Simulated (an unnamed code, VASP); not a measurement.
# Cross-check of AlN between VASP and the unnamed code, part 2 of 2

One calculation is typed for both programs; each brings its own data sets. How far apart do they land? The structure shown is the end of the unnamed-code relaxation below.

VASP 6.6.1 and the unnamed code.

So far: Starting point; the unnamed code: relaxation, HSE06.

**3. VASP: single point, HSE06**

Level of this step: HSE06; plane waves and PAW (Al, N) (VASP).

The same cell, functional and mesh now go to VASP, with its own data sets.

Lines of VASP's logs that name or quote its potential files are left out.

The run reads the wave functions of an earlier VASP run, which isn't shown here.

File INCAR:

```
SYSTEM = AlN
PREC = Accurate
ENCUT = 520
EDIFF = 1E-06
NELM = 100
ISMEAR = 0
SIGMA = 0.01
LREAL = .FALSE.
ALGO = Normal
LHFCALC = .TRUE.
AEXX = 0.25
GGA = PE
HFSCREEN = 0.208
LASPH = .TRUE.
NBANDS = 10
PRECFOCK = Fast
LORBIT = 11
LWAVE = .FALSE.
LCHARG = .FALSE.
KPAR = 8
ISIF = 2
```

File POSCAR:

```
AlN
1.0
    0.0000000000      2.1826669188      2.1826669188
    2.1826669188      0.0000000000      2.1826669188
    2.1826669188      2.1826669188      0.0000000000
Al N
1 1
Direct
    0.0000000000      0.0000000000      0.0000000000
    0.7500000000      0.7500000000      0.7500000000
```

File KPOINTS:

```
Automatic mesh
0
Gamma
6 6 6
0 0 0
```

The projector-augmented-wave data sets are Al and N (PBE family, release 64).

On the command line:

```sh
$ mpirun -np 8 vasp_std
```

Numbers of over 12 decimals in the logs are rounded to 6 here.

The log of the run:

```text
[banner, memory and clock lines left out]
running    8 mpi-ranks, on    1 nodes
 distrk:  each k-point on    1 cores,    8 groups
 distr:  one band on    1 cores,    1 groups

 POSCAR found type information on POSCAR AlN
 POSCAR found :  2 types and       2 ions
|                                                                             |
|           W    W    AA    RRRRR   N    N  II  N    N   GGGG   !!!           |
|           W    W   A  A   R    R  NN   N  II  NN   N  G    G  !!!           |
|           W    W  A    A  R    R  N N  N  II  N N  N  G       !!!           |
|           W WW W  AAAAAA  RRRRR   N  N N  II  N  N N  G  GGG   !            |
|           WW  WW  A    A  R   R   N   NN  II  N   NN  G    G                |
|           W    W  A    A  R    R  N    N  II  N    N   GGGG   !!!           |
|                                                                             |
|     For optimal performance we recommend to set                             |
|       NCORE = 2 up to number-of-cores-per-socket                            |
|     NCORE specifies how many cores store one orbital (NPAR=cpu/NCORE).      |
|     This setting can greatly improve the performance of VASP for DFT.       |
|     The default, NCORE=1 might be grossly inefficient on modern             |
|     multi-core architectures or massively parallel machines. Do your        |
|     Unfortunately you need to use the default for GW and RPA                |
|     calculations (for HF NCORE is supported but not extensively tested      |
|     yet).                                                                   |
|                                                                             |

 LDA part: xc-table for (Slater+PW92), standard interpolation
 found WAVECAR, reading the header
 POSCAR, INCAR and KPOINTS ok, starting setup
 FFT: planning ... GRIDC
 FFT: planning ... GRID_SOFT
 FFT: planning ... GRID
 reading WAVECAR
 the WAVECAR file was read successfully
 initial charge from wavefunction
 entering main loop
       N       E                     dE             d eps       ncg     rms          rms(c)
DAV:   1    -0.173926547858E+02   -0.17393E+02   -0.56017E-01   366   0.473E+00    0.883E+00
DAV:   2    -0.173954924771E+02   -0.28377E-02   -0.77997E-03   342   0.781E-01    0.571E+00
DAV:   3    -0.173949055682E+02    0.58691E-03   -0.18946E-04   352   0.120E-01    0.355E+00
DAV:   4    -0.173946836483E+02    0.22192E-03   -0.52159E-05   384   0.561E-02    0.208E+00
DAV:   5    -0.173946092061E+02    0.74442E-04   -0.19176E-05   456   0.349E-02    0.120E+00
DAV:   6    -0.173945840704E+02    0.25136E-04   -0.62613E-06   382   0.219E-02    0.696E-01
DAV:   7    -0.173945761694E+02    0.79010E-05   -0.21352E-06   320   0.130E-02    0.403E-01
DAV:   8    -0.173945732571E+02    0.29123E-05   -0.74768E-07   172   0.793E-03    0.236E-01
DAV:   9    -0.173945726218E+02    0.63530E-06   -0.37089E-07   174   0.554E-03
   1 F= -.17394573E+02 E0= -.17394573E+02  d E =-.176201E-13
```

Parts of OUTCAR (step 3):

```text
ion  position               nearest neighbor table
   1  0.000  0.000  0.000-   2 1.89   2 1.89   2 1.89   2 1.89
   2  0.750  0.750  0.750-   1 1.89   1 1.89   1 1.89   1 1.89

  LATTYP: Found a face centered cubic cell.
 ALAT       =     4.3653338376

 Subroutine GETGRP returns: Found 24 space group operations
 (whereof 24 operations were pure point group operations)

The static configuration has the point symmetry T_d .

 Found     16 irreducible k-points:

   k-points           NKPTS =     16   k-points in BZ     NKDIM =    216   number of bands    NBANDS=     10

   dimension x,y,z NGX =    24 NGY =   24 NGZ =   24
   dimension x,y,z NGXF=    48 NGYF=   48 NGZF=   48

   ENCUT  =  520.0 eV  38.22 Ry    6.18 a.u.   5.74  5.74  5.74*2*pi/ulx,y,z

   NELECT =       8.0000    total number of electrons

 k-points in reciprocal lattice and weights: Automatic mesh
   0.00000000  0.00000000  0.00000000       0.005
   0.16666667  0.00000000  0.00000000       0.037
   0.33333333  0.00000000  0.00000000       0.037
   0.50000000  0.00000000  0.00000000       0.019
   0.16666667  0.16666667  0.00000000       0.028
   0.33333333  0.16666667  0.00000000       0.111
   0.50000000  0.16666667  0.00000000       0.111
  -0.33333333  0.16666667  0.00000000       0.111
  -0.16666667  0.16666667  0.00000000       0.056
[...]
-0.33333333  0.33333333  0.16666667       0.111
  -0.33333333  0.50000000  0.16666667       0.056

  exchange ACFDT corr.  =         0.00000000  see jH, gK, PRB 81, 115126

 average (electrostatic) potential at core
       1 -67.6448       2 -54.8729

 E-fermi :   5.1095

 k-point     1 :       0.0000    0.0000    0.0000
  band No.  band energies     occupation
      1     -11.4251      2.00000
      2       5.0624      2.00000
      3       5.0624      2.00000
      4       5.0624      2.00000
      5      10.6316      0.00000
      6      19.3209      0.00000
      7      19.3209      0.00000
      8      19.3209      0.00000
      9      24.6738      0.00000
    ...

 k-point     2 :       0.1667    0.0000    0.0000
  band No.  band energies     occupation
      1     -10.9982      2.00000
      2       3.0930      2.00000
      3       4.9157      2.00000
      4       4.9157      2.00000
      5      12.1190      0.00000
      6      18.4179      0.00000
      7      19.5153      0.00000
      8      19.5153      0.00000
      9      22.7522      0.00000
    ...

 k-point     3 :       0.3333    0.0000    0.0000
  band No.  band energies     occupation
      1      -9.9423      2.00000
      2       0.1325      2.00000
      3       4.6493      2.00000
      4       4.6493      2.00000
      5      13.5952      0.00000
      6      17.2207      0.00000
      7      18.4513      0.00000
      8      18.4513      0.00000
      9      24.2461      0.00000
    ...

  Total       -0.0212034     -0.0212034     -0.0212034      0.0000000      0.0000000      0.0000000
  in kB       -1.6335186     -1.6335186     -1.6335186      0.0000000      0.0000000      0.0000000
  external PRESSURE =      -1.6335186 kB  Pullay stress =       0.0000000 kB

  energy-cutoff  :      520.00
  volume of cell :       20.80
      direct lattice vectors                 reciprocal lattice vectors
     0.000000000  2.182666919  2.182666919    -0.229077554  0.229077554  0.229077554
     2.182666919  0.000000000  2.182666919     0.229077554 -0.229077554  0.229077554
     2.182666919  2.182666919  0.000000000     0.229077554  0.229077554 -0.229077554

 POSITION                                       TOTAL-FORCE (eV/Angst)
 -----------------------------------------------------------------------------------
      0.00000      0.00000      0.00000         0.000000     -0.000000      0.000000
      3.27400      3.27400      3.27400        -0.000000      0.000000     -0.000000
 -----------------------------------------------------------------------------------
    total drift:                               -0.000003     -0.000000     -0.000000

  FREE ENERGIE OF THE ION-ELECTRON SYSTEM (eV)
  ---------------------------------------------------
  free  energy   TOTEN  =       -17.3945726218 eV

  energy  without entropy=      -17.3945726218  energy(sigma->0) =      -17.39457262

 total charge
# of ion       s       p       d       tot
------------------------------------------
    1        0.423   0.463   0.000   0.886
    2        1.223   2.652   0.000   3.875
--------------------------------------------------
tot          1.646   3.115   0.000   4.761

[... 3 further parts left out ...]
```

The run ends at a pressure of -0.16 GPa.

**4. Side by side**

Known differences besides the potentials themselves: exact exchange at q = 0 is treated differently, which shows on coarse meshes; VASP keeps PBE cores, the unnamed code makes them for the functional; fixed occupations in the unnamed code, narrow Gaussian smearing in VASP; the cutoff is 420 eV in the unnamed code and 520 eV in VASP; the unnamed code's pressure holds a Pulay correction, VASP's none; VASP takes a coarser grid for exact exchange (PRECFOCK = Fast). Total energies have different zeros and are not compared.

The two programs side by side:

| quantity | unnamed code | VASP | difference |
| --- | --- | --- | --- |
| pressure (GPa) | 0.00 | -0.16 | +0.16 |
| gap on the k mesh (eV) | 4.555 | 4.555 | 0.000 |

A gap on the mesh is an upper bound, since the band edges may lie between its points.

**5. Outcome**

| Quantity | Value |
| --- | --- |
| difference in gap on the k mesh (single point, HSE06) | 1.1e-4 eV |

In words: The difference in gap on the k mesh is 1.1e-4 eV (single point, HSE06), within the 0.08 eV picked in this series as the mark of a large difference. 1 further pair of this series is not shown here. Such differences can come from data sets, numerical settings and the points named under the comparisons, not from the functional's error against experiment.

[Lines on the potential files, build, host, timing and source positions are cut from VASP's logs without a mark.]

[Logs are printed without paths, hosts, clocks, repeated set-up lines and the standing remarks that a program may print on its own settings, such as how far it seeks lower states.]

[Hosts, paths, dates, database ids (printed as entryN), source tags and the programs' standing remarks are cut or masked in the printed files.]

[VASP runs that did not converge can be left out without a line of their own.]
